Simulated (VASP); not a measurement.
## NaPt2I: structure and properties in VASP

What structure does NaPt2I take at this level, and what are its properties? The steps: rough relaxation of the start cell, relaxing cell and atoms (PBE), single point with fields (PBE), band structure (PBE), total and projected DOS (PBE), zone-centre phonons (PBE), bands along the symmetry lines (PBE + SOC) and relaxing the atoms (PBE), changed input. The cell is invented: other elements were put on sites of a known structure type. It may not be a known or stable phase.

Main program and level: VASP 6.6.1; PBE; plane waves and PAW (Na_pv, Pt, I), in the first sound run; inputs show where later runs differ.

Most raw output is cut from this account.

### Step 1. Set-up

Before any relaxation, the start is as follows. It takes space group P-3m1 (No. 164, trigonal). Conventional cell: a = 3.758 Å, b = 3.758 Å, c = 6.869 Å, α = 90.00°, β = 90.00°, γ = 120.00°. Na has 6 Pt at 2.84 Å and 2 I at 3.43 Å nearest. Pt has 3 I at 2.70 Å and 3 Na at 2.84 Å nearest. Nearest to I lie 6 Pt at 2.70 Å and 2 Na at 3.43 Å. Farther neighbours and most contacts between anions are not listed.

### Step 2. Rough relaxation of the start cell

The start is only an estimate, so a cheap relaxation brings it near a minimum before any careful run. PBE, the usual starting point, adds the gradient of the density.

Input file INCAR:

```
SYSTEM = NaPt2I
PREC = Normal
ENCUT = 400
EDIFF = 1E-05
NELM = 60
ISMEAR = 0
SIGMA = 0.05
LREAL = .FALSE.
ALGO = Fast
GGA = PE
NBANDS = 23
LORBIT = 11
LWAVE = .FALSE.
LCHARG = .FALSE.
KPAR = 2
IBRION = 2
NSW = 40
ISIF = 3
EDIFFG = -0.04
```

Input file POSCAR:

```
NaPt2I
1.0
    3.7582914000      0.0000000000      0.0000000000
   -1.8791457000      3.2547758200      0.0000000000
    0.0000000000      0.0000000000      6.8686623400
Na Pt I
1 2 1
Direct
    0.0000000000      0.0000000000      0.5000000000
    0.3333333300      0.6666666700      0.2332690100
    0.6666666700      0.3333333300      0.7667309900
    0.0000000000      0.0000000000      0.0000000000
```

Input file KPOINTS:

```
Automatic mesh
0
Gamma
5 5 3
0 0 0
```

Potentials, in the order of the species: Na_pv, Pt and I (PBE family, release 64).

Command:

```sh
mpirun -np 2 vasp_std
```

The job ended after 76 s (2 MPI ranks of AMD EPYC 7R43, shared host; peak memory 0.25 GiB; 2.5 min of CPU time).

The k-mesh is coarse for a metal. This relaxation is a rough one on cheap settings, only to bring the start near its minimum. After so large a change of volume the plane waves of the start cell no longer fit, so the final stress carries a basis-set error. The run keeps the 12 symmetry operations of its start, so it cannot find a distortion of lower symmetry.

Relaxation path (22 of 26):

```csv
step,energy less that of the first step (eV),largest force (eV/Å),pressure (GPa),volume (Å³)
1,0.0000,0.0025,6.19,84.02
2,-0.0985,0.6528,-2.19,94.27
3,-0.1224,0.4887,0.06,90.85
5,-0.1495,0.4265,-0.19,91.75
6,-0.1984,0.2529,-0.37,93.95
7,-0.2761,0.2313,-0.66,98.23
8,-0.3236,0.5002,-1.60,106.25
9,-0.5033,1.2088,-5.58,119.45
11,-0.3765,1.0384,-3.57,112.19
12,-0.3989,1.0469,-3.51,112.22
13,-0.4683,1.1150,-3.24,112.30
14,-0.6164,1.1953,-2.81,112.42
15,-0.9096,1.1253,-2.29,112.46
16,-0.3555,0.0701,-2.31,111.69
18,-1.0711,0.5493,-0.64,110.55
19,-1.1631,0.1069,1.85,108.21
20,-1.1652,0.0641,2.21,107.85
21,-1.2399,0.0378,1.62,110.00
22,-1.3208,0.0028,0.56,114.99
24,-1.3247,0.0154,0.33,116.43
25,-1.3246,0.0175,0.30,116.66
26,-1.3252,0.0026,-0.11,117.31
```

```csv
cell as run,before,after,change
a (Å),3.758,4.797,+27.6 %
b (Å),3.758,4.797,+27.6 %
c (Å),6.869,5.886,-14.3 %
volume (Å³/atom),21.01,29.33,+39.6 %
```

The atoms that moved most (Å, as changes of fractional coordinates times the final cell):

```csv
atom,dx,dy,dz,length
Pt3,0.000,0.000,1.225,1.225
Pt2,0.000,0.000,-1.225,1.225
```

Final coordinates:

```
Na Pt I
1.0
     4.79710    0.00000    0.00000
    -2.39855    4.15441    0.00000
     0.00000    0.00000    5.88641
Na Pt I
1 2 1
Direct
  0.00000 0.00000 0.50000
  0.33333 0.66667 0.02518
  0.66667 0.33333 0.97482
  0.00000 0.00000 0.00000
```

This step gave:

| Quantity | Value |
| --- | --- |
| electrons | 34 |
| bands | 23 |
| irreducible k-points | 12 |
| symmetry operations | 12 |
| free energy (TOTEN) | -13.98 eV |
| energy at zero smearing | -13.98 eV |
| Fermi energy | 4.464 eV |
| pressure | -0.1116 GPa |
| metallic | yes |
| SCF cycles over all ionic steps | 218 |

It ends with a largest force of 0.003 eV/Å and a pressure of -0.11 GPa.

### Step 3. Relaxing cell and atoms (PBE)

Properties are meant for the cell that this level of theory prefers, so cell and atoms are relaxed first (ISIF = 3) until forces and stress are small; EDIFFG sets the threshold.

Input file INCAR:

```
SYSTEM = NaPt2I
PREC = Accurate
ENCUT = 400
EDIFF = 1E-06
NELM = 100
ISMEAR = 0
SIGMA = 0.05
LREAL = .FALSE.
ALGO = Normal
GGA = PE
NBANDS = 23
LORBIT = 11
LWAVE = .FALSE.
LCHARG = .FALSE.
KPAR = 2
IBRION = 2
NSW = 60
ISIF = 3
EDIFFG = -0.01
```

Input file POSCAR:

```
NaPt2I
1.0
    4.7971002036      0.0000000000      0.0000000000
   -2.3985501018      4.1544106282      0.0000000000
    0.0000000000      0.0000000000      5.8864052001
Na Pt I
1 2 1
Direct
    0.0000000000      0.0000000000      0.5000000000
    0.3333333300      0.6666666700      0.0251820541
    0.6666666700      0.3333333300      0.9748179459
    0.0000000000      0.0000000000      0.0000000000
```

Input file KPOINTS:

```
Automatic mesh
0
Gamma
5 5 4
0 0 0
```

Command:

```sh
mpirun -np 2 vasp_std
```

It took 32 s on 2 MPI ranks; peak memory 0.35 GiB.

Little changed from the start: no atom moved by 0.005 Å and no cell edge by 0.1 %.

This step gave:

```yaml
irreducible_k_points: 17
free_energy_toten: -14.06 eV
energy_at_zero_smearing: -14.05 eV
fermi_energy: 4.448 eV
pressure: -0.01499 GPa
scf_cycles_over_all_ionic_steps: 26
```

It ends with a largest force of 0.008 eV/Å and a pressure of -0.01 GPa.

### Step 4. Single point with fields (PBE)

The relaxed cell gets a fresh self-consistent run, on a basis set for its own volume, to fix the density and to check the remaining stress.

Edit INCAR of step 3 so:

```diff
@@ -13,7 +13,5 @@
 LWAVE = .FALSE.
-LCHARG = .FALSE.
-KPAR = 2
-IBRION = 2
-NSW = 60
-ISIF = 3
-EDIFFG = -0.01
+LCHARG = .TRUE.
+ISIF = 2
+LELF = .TRUE.
+LVHAR = .TRUE.
```

Input file POSCAR:

```
NaPt2I
1.0
    4.8010783366      0.0000000000      0.0000000000
   -2.4005391683      4.1578557924      0.0000000000
    0.0000000000      0.0000000000      5.8848318102
Na Pt I
1 2 1
Direct
    0.0000000000      0.0000000000      0.5000000000
    0.3333333300      0.6666666700      0.0251689436
    0.6666666700      0.3333333300      0.9748310564
    0.0000000000      0.0000000000      0.0000000000
```

KPOINTS is that of step 3.

Command:

```sh
mpirun -np 2 vasp_std
```

Elapsed: 17 s, on 2 MPI ranks; peak memory 0.27 GiB.

This step gave:

```yaml
scf_cycles: 13
bands: 24
fermi_energy: 4.447 eV
pressure: -0.02258 GPa
```

Valence electrons inside each PAW sphere by angular momentum. Sphere charges, by row:

```csv
atom,s (e),p (e),d (e),tot (e)
Na1,0.04,5.967,0,6.008
Pt2,0.608,0.331,8.275,9.214
Pt3,0.608,0.331,8.275,9.214
I4,1.515,2.572,0.163,4.25
```

Valence density in the ab plane at fractional z = 0.000, with atoms of Pt and I within 0.2 Å of it. It is the smooth field of the valence electrons, not physical close to the nuclei.

Values in e/Å³, 13 rows by 14 columns, each cell a mean:
```
 0.0  0.5  0.6  0.4  0.3  0.4  0.5  0.4  0.3  0.3  0.4  0.6  0.4 -0.1
 0.6  0.6  0.5  0.4  0.6  1.0  1.1  0.8  0.5  0.4  0.5  0.7  0.6  0.5
 0.5  0.4  0.5  0.9  1.6  2.2  2.0  1.3  0.6  0.4  0.4  0.6  0.6  0.6
 0.3  0.4  0.8  1.8  2.9  3.1  2.3  1.2  0.5  0.3  0.3  0.4  0.4  0.4
 0.3  0.5  1.3  2.4  3.3  2.9  1.8  0.8  0.4  0.3  0.4  0.4  0.4  0.3
 0.4  0.6  1.4  2.1  2.3  1.7  0.9  0.4  0.4  0.6  0.8  0.8  0.6  0.4
 0.4  0.6  1.0  1.3  1.1  0.7  0.4  0.4  0.8  1.5  1.8  1.6  0.9  0.5
 0.3  0.4  0.5  0.5  0.4  0.3  0.4  0.9  1.8  2.7  2.8  1.9  1.0  0.4
 0.3  0.4  0.4  0.4  0.3  0.3  0.6  1.5  2.6  3.4  2.8  1.6  0.7  0.3
 0.5  0.5  0.5  0.4  0.3  0.4  0.8  1.7  2.5  2.6  1.8  0.9  0.4  0.4
 0.6  0.6  0.7  0.6  0.4  0.4  0.8  1.3  1.6  1.4  0.8  0.5  0.4  0.6
 0.2  0.3  0.6  0.6  0.4  0.4  0.5  0.7  0.7  0.5  0.4  0.4  0.6  0.6
-0.4  0.1  0.6  0.5  0.3  0.3  0.3  0.4  0.3  0.3  0.3  0.6  0.6  0.0
```
Columns run along a (4.8 Å), rows up along b (4.8 Å). Atoms in or near the plane, at fractional coordinates: Pt at (0.33, 0.67), Pt at (0.67, 0.33), I at (0.00, 0.00).

Electrostatic potential energy in the ab plane at fractional z = 0.000, with atoms of Pt and I within 0.2 Å of it. With pseudopotentials it is smooth inside the atoms' cores, unlike the true potential.

Values in eV, 13 rows by 14 columns, each cell a mean:
```
-91 -74 -31  -5  -1  -2  -4  -4  -1  -2  -8 -43 -83 -92
-65 -31  -8  -4 -12 -25 -29 -20  -7  -3 -11 -43 -73 -81
-16  -5  -5 -20 -43 -55 -51 -34 -10  -3  -7 -21 -35 -33
 -2  -3 -18 -46 -63 -66 -57 -32  -7  -1  -3  -6  -7  -5
  0  -7 -33 -58 -67 -64 -46 -17  -2  -1  -2  -4  -3  -1
 -1 -12 -36 -54 -57 -44 -21  -4  -2  -9 -18 -19 -11  -2
 -1  -8 -24 -33 -29 -14  -3  -4 -18 -38 -47 -42 -23  -4
 -1  -2  -7  -8  -4  -1  -3 -19 -46 -62 -63 -51 -24  -3
 -1  -3  -4  -3  -1  -1 -11 -39 -61 -68 -63 -43 -14  -1
-10 -17 -16  -8  -3  -3 -19 -46 -60 -61 -47 -22  -4  -3
-51 -61 -49 -21  -5  -4 -17 -35 -43 -36 -18  -5  -7 -23
-89 -89 -69 -27  -5  -2  -6 -13 -13  -7  -2  -7 -31 -72
-92 -90 -62 -17  -2   0  -1  -1  -1   0  -3 -23 -68 -91
```
Columns run along a (4.8 Å; values clipped at the 3rd and 97th percentile), rows up along b (4.8 Å). Atoms in or near the plane, at fractional coordinates: Pt at (0.33, 0.67), Pt at (0.67, 0.33), I at (0.00, 0.00).

ELF in the ab plane at fractional z = 0.000, with atoms of Pt and I within 0.2 Å of it. It is the smooth field of the valence electrons, not physical close to the nuclei.

Ten even steps from '0' (0.00) to '9' (0.80), each cell a mean:
```
89963343337997
99643333348999
86431012347999
43310002335666
33200013333333
34200133333333
33323334321234
33333333100133
34543332000133
78875331001335
99996332123469
89996334333699
68984334335898
```
Columns run along a (4.8 Å), rows up along b (4.8 Å). Atoms in or near the plane, at fractional coordinates: Pt at (0.33, 0.67), Pt at (0.67, 0.33), I at (0.00, 0.00).

In this run the pressure is -0.02 GPa, small enough to go on.

### Step 5. Band structure (PBE)

The mesh alone shows little of the dispersion and can miss band extrema, so KPOINTS_OPT adds a path through the symmetry points after the self-consistent cycle.

Input file INCAR:

```
SYSTEM = NaPt2I
PREC = Accurate
ENCUT = 400
EDIFF = 1E-06
NELM = 100
ISMEAR = 0
SIGMA = 0.05
LREAL = .FALSE.
ALGO = Normal
GGA = PE
NBANDS = 31
LORBIT = 11
LWAVE = .FALSE.
LCHARG = .FALSE.
KPAR = 2
```

POSCAR is that of step 4.

KPOINTS is that of step 4.

Input file KPOINTS_OPT:

```
Line mode
16
Line-mode
Reciprocal
  0.00000000   0.00000000   0.00000000 GAMMA
  0.50000000   0.00000000   0.00000000 M

  0.50000000   0.00000000   0.00000000 M
  0.33333333   0.33333333   0.00000000 K

  0.33333333   0.33333333   0.00000000 K
  0.00000000   0.00000000   0.00000000 GAMMA

  0.00000000   0.00000000   0.00000000 GAMMA
  0.00000000   0.00000000   0.50000000 A

  0.00000000   0.00000000   0.50000000 A
  0.50000000   0.00000000   0.50000000 L

  0.50000000   0.00000000   0.50000000 L
  0.33333333   0.33333333   0.50000000 H

  0.33333333   0.33333333   0.50000000 H
  0.00000000   0.00000000   0.50000000 A

  0.50000000   0.00000000   0.50000000 L
  0.50000000   0.00000000   0.00000000 M

  0.33333333   0.33333333   0.00000000 K
  0.33333333   0.33333333   0.50000000 H
```

Command:

```sh
mpirun -np 2 vasp_std
```

Elapsed: 1.8 min, on 2 MPI ranks; peak memory 0.42 GiB.

Spin-orbit coupling is off here; with elements this heavy it splits and shifts levels by tenths of an eV or more.

Numbers from this step:

```yaml
bands: 31
pressure: -0.02340 GPa
```

The electronic bands at the labelled points (eV, zero at the Fermi level; # counts the bands kept):

```csv
point,#10,#11,#12,#13,#14,#15,#16,#17
Γ,-1.46,-1.46,-1.37,1.52,1.52,1.71,3.05,3.05
0.53 of the way,-1.27,-1.15,-0.95,-0.81,-0.54,1.93,2.37,3.26
M,-1.68,-1.55,-1.27,-1.08,0.46,2.15,2.60,3.09
0.47 of the way,-1.62,-1.59,-1.12,-0.84,1.46,2.48,2.74,3.18
K,-1.83,-1.83,-1.09,-0.57,2.28,3.10,3.10,3.94
0.47 of the way,-1.50,-1.29,-1.09,-0.73,0.03,2.13,2.37,3.41
Γ,-1.46,-1.46,-1.37,1.52,1.52,1.71,3.05,3.05
0.47 of the way,-1.46,-1.46,-1.36,1.32,1.52,1.52,3.11,3.11
A,-1.47,-1.47,-1.36,0.84,1.53,1.53,3.19,3.19
0.53 of the way,-1.27,-1.14,-0.95,-0.66,-0.53,0.69,3.10,4.03
L,-1.70,-1.50,-1.29,-1.08,0.59,0.95,2.81,4.22
0.47 of the way,-1.61,-1.56,-1.11,-0.85,1.07,1.87,2.57,4.33
H,-1.71,-1.71,-1.07,-0.59,1.77,1.77,4.33,4.33
0.47 of the way,-1.49,-1.28,-1.11,-0.74,0.23,0.73,3.39,3.88
A,-1.47,-1.47,-1.36,0.84,1.53,1.53,3.19,3.19
jump to L,-1.70,-1.50,-1.29,-1.08,0.59,0.95,2.81,4.22
0.53 of the way,-1.69,-1.53,-1.28,-1.08,0.52,1.50,2.63,3.92
M,-1.68,-1.55,-1.27,-1.08,0.46,2.15,2.60,3.09
jump to K,-1.83,-1.83,-1.09,-0.57,2.28,3.10,3.10,3.94
0.47 of the way,-1.78,-1.78,-1.08,-0.58,2.32,2.32,2.88,4.25
H,-1.71,-1.71,-1.07,-0.59,1.77,1.77,4.33,4.33
```

Of the projections kept (Na, Pt, I), the largest for each band there; the rest of the weight can lie on other orbitals:

```csv
point,#10,#11,#12,#13,#14,#15,#16,#17
Γ,Pt 0.99,Pt 0.99,Pt 0.99,Pt 0.73,Pt 0.73,Pt 0.64,Pt 0.78,Pt 0.78
M,Pt 0.92,Pt 0.99,Pt 0.83,Pt 0.99,Pt 0.86,Pt 0.47,Pt 0.67,Pt 0.56
K,Pt 0.99,Pt 0.99,Pt 0.99,Pt 0.97,Na 0.67,Pt 0.76,Pt 0.76,Pt 0.71
Γ,Pt 0.99,Pt 0.99,Pt 0.99,Pt 0.73,Pt 0.73,Pt 0.64,Pt 0.78,Pt 0.78
A,Pt 0.99,Pt 0.99,Pt 1.00,I 0.66,Pt 0.73,Pt 0.73,Pt 0.77,Pt 0.77
L,Pt 0.92,Pt 1.00,Pt 0.87,Pt 0.99,Pt 0.87,Pt 0.84,Pt 0.45,Pt 0.54
```

There is no gap at this level.

### Step 6. Total and projected DOS (PBE)

Here the states are counted by energy and projected on the atoms. The mesh is finer than in the run before.

Edit INCAR of step 5 so:

```diff
@@ -5,3 +5,3 @@
 NELM = 100
-ISMEAR = 0
+ISMEAR = -5
 SIGMA = 0.05
@@ -15 +15,2 @@
 KPAR = 2
+NEDOS = 2001
```

POSCAR is that of step 5.

Input file KPOINTS:

```
Automatic mesh
0
Gamma
7 7 5
0 0 0
```

Command:

```sh
mpirun -np 2 vasp_std
```

Wall time 38 s (2 MPI ranks); peak memory 0.41 GiB.

With tetrahedra the forces and stress of a metal are not exact derivatives of the energy.

Numbers from this step:

```
SCF cycles             : 15
irreducible k-points   : 32
free energy (TOTEN)    : -14.10 eV
Fermi energy           : 4.280 eV
pressure               : 0.1801 GPa
DOS at the Fermi level : 1.278 states/eV/cell
```

The density of states has structure finer than the step of the table below, so its rows give means over 0.5 eV, whole bins alone (the curve runs from -12.0 to 5.23 eV). Peaks (eV: height): total -2.79: 9.27, -1.47: 9.47, -1.22: 9.64, -0.97: 20.2; Pt d -2.79: 7.44, -1.47: 7.32, -1.22: 7.97, -0.97: 17.4; Pt s -7.42: 1.47, -4.03: 0.348, -1.55: 0.339, 3.16: 0.436; I p -7.42: 1.84, -6.01: 2.07, -5.18: 2.84, -0.97: 0.507; Pt p -6.09: 0.389, -3.12: 0.348, -2.87: 0.300, 3.16: 0.315.

States under -12.0 eV and over 5.2 eV are left out. Table of density of states by energy, zero at the Fermi level; means over each step; values in states/eV/cell:

```csv
energy (eV),total,Pt d,Pt s,I p,Pt p,Na p
-8.0,0,0,0,0,0,0
-7.5,2.77,0.464,0.624,0.778,0.0788,7.3e-4
-7.0,1.15,0.251,0.186,0.338,0.0404,2.8e-4
-6.5,1.20,0.334,0.0339,0.420,0.0744,2.8e-4
-6.0,2.88,0.655,0.0934,1.01,0.192,7.7e-4
-5.5,1.40,0.244,0.00318,0.503,0.0127,0.00523
-5.0,2.59,0.377,0.00852,0.972,0.0389,0.0229
-4.5,0.307,0.209,0.0376,0.00340,0.00698,5.1e-5
-4.0,2.13,1.48,0.226,0.0335,0.0593,4.1e-4
-3.5,2.77,2.13,0.0932,0.0466,0.148,6.7e-4
-3.0,6.26,4.89,0.0922,0.124,0.227,0.00209
-2.5,5.59,4.27,0.0729,0.0876,0.0581,0.00544
-2.0,4.45,3.10,0.240,0.0944,0.0526,0.00522
-1.5,6.84,5.22,0.298,0.223,0.0578,0.00547
-1.0,8.26,6.99,0.156,0.218,0.0576,0.00475
-0.5,2.66,2.05,0.0582,0.136,0.0911,0.00142
0.0,1.27,0.502,0.145,0.141,0.112,0.00120
0.5,1.23,0.433,0.151,0.125,0.109,0.00205
1.0,1.92,0.440,0.166,0.160,0.165,0.0133
1.5,1.96,0.337,0.136,0.125,0.173,0.0192
2.0,1.52,0.204,0.113,0.0508,0.121,0.0124
2.5,1.07,0.122,0.0698,0.0399,0.108,0.00750
3.0,2.93,0.372,0.290,0.177,0.251,0.0181
3.5,2.42,0.427,0.252,0.271,0.190,0.0186
4.0,2.13,0.351,0.244,0.286,0.153,0.0188
4.5,2.22,0.284,0.169,0.165,0.210,0.0453
```

Force by atom:

```csv
atom,x (eV/Å),y (eV/Å),z (eV/Å),size
Na1,0.0000,0.0000,0.0000,0.0000
Pt2,0.0000,0.0000,-0.0635,0.0635
Pt3,0.0000,0.0000,0.0635,0.0635
I4,0.0000,0.0000,0.0000,0.0000
```

The finer mesh and the other smearing move the Fermi level by -0.17 eV from the 5×5×4 run, one measure of the sampling error in the zero of the bands above. Of the states within 0.3 eV of the Fermi level, the largest shares in the PAW spheres are Pt d 40 %, Pt s 11 % and I p 11 %. The rest lies in smaller channels or between the spheres.

### Step 7. Zone-centre phonons (PBE)

Zone-centre modes test whether the atoms sit at a minimum within this cell. IBRION = 8 takes the force constants from linear response, which needs tightly converged orbitals.

Input file INCAR:

```
SYSTEM = NaPt2I
PREC = Accurate
ENCUT = 400
EDIFF = 1E-08
NELM = 100
ISMEAR = 1
SIGMA = 0.2
LREAL = .FALSE.
ALGO = Normal
GGA = PE
NBANDS = 23
LORBIT = 11
LWAVE = .FALSE.
LCHARG = .FALSE.
KPAR = 2
IBRION = 8
ISIF = 2
```

POSCAR is that of step 6.

Input file KPOINTS:

```
Automatic mesh
0
Gamma
9 9 7
0 0 0
```

Command:

```sh
mpirun -np 2 vasp_std
```

Run time: 20 min. Hardware: 2 MPI ranks; peak memory 2.1 GiB.

Energies printed during the response cycles are not total energies of the cell.

This step gave:

```yaml
bands: 23
irreducible_k_points: 69
pressure_of_the_cell: 0.1944 GPa
largest_force_of_the_cell: 0.05910 eV/Å
fermi_energy: 4.264 eV
```

Modes at Γ, with each element's share of the kinetic energy (negative means imaginary):

```csv
mode,frequency (cm⁻¹),symmetry,Na %,Pt %,I %
1,-86.5,Eu,92,1,7
2,-86.5,Eu,92,1,7
3,-63.4,A2u,14,27,59
4,-5.2,acoustic,6,63,32
5,-5.2,acoustic,6,63,32
6,0.7,acoustic,4,73,23
7,38.7,A1g,0,100,0
8,53.9,Eu,2,36,62
9,53.9,Eu,2,36,62
10,112.2,Eg,0,100,0
11,112.2,Eg,0,100,0
12,229.1,A2u,82,0,18
```

Displacements in mode 2 (-86.5 cm⁻¹), the largest set to 1:
```
Na1  0.00 -1.00  0.00
Pt2  0.00  0.03  0.00
Pt3  0.00  0.03  0.00
I4   0.00  0.11  0.00
```

Displacements in mode 10 (112.2 cm⁻¹), the largest set to 1:
```
Na1  0.00  0.00  0.00
Pt2  0.00  1.00  0.00
Pt3  0.00 -1.00  0.00
I4   0.00  0.00  0.00
```

The three acoustic modes lie within 5.2 cm⁻¹ of zero, but 3 optical modes are imaginary, so the cell is a saddle point and not a minimum. By the characters of their eigenvectors the optical modes sort into (cm⁻¹) Raman active: A1g 39, Eg 112; infrared active: Eu 87i, A2u 63i, Eu 54, A2u 229. With a centre of inversion no mode is active in both.

[end of part 1 of 2]

[Lines on the potential files, build, host, timing and source positions are cut from VASP's logs without a mark.]

[Logs are printed without paths, hosts, clocks, repeated set-up lines and the standing remarks that a program may print on its own settings, such as how far it seeks lower states.]

[Hosts, paths, dates, database ids (printed as entryN), source tags and the programs' standing remarks are cut or masked in the printed files.]

[A measured line is paired with the nearest computed mode of its activity, which favours agreement.]

[In band tables of VASP the shares of atoms and orbitals are scaled to a sum of 1 inside the atoms' spheres.]
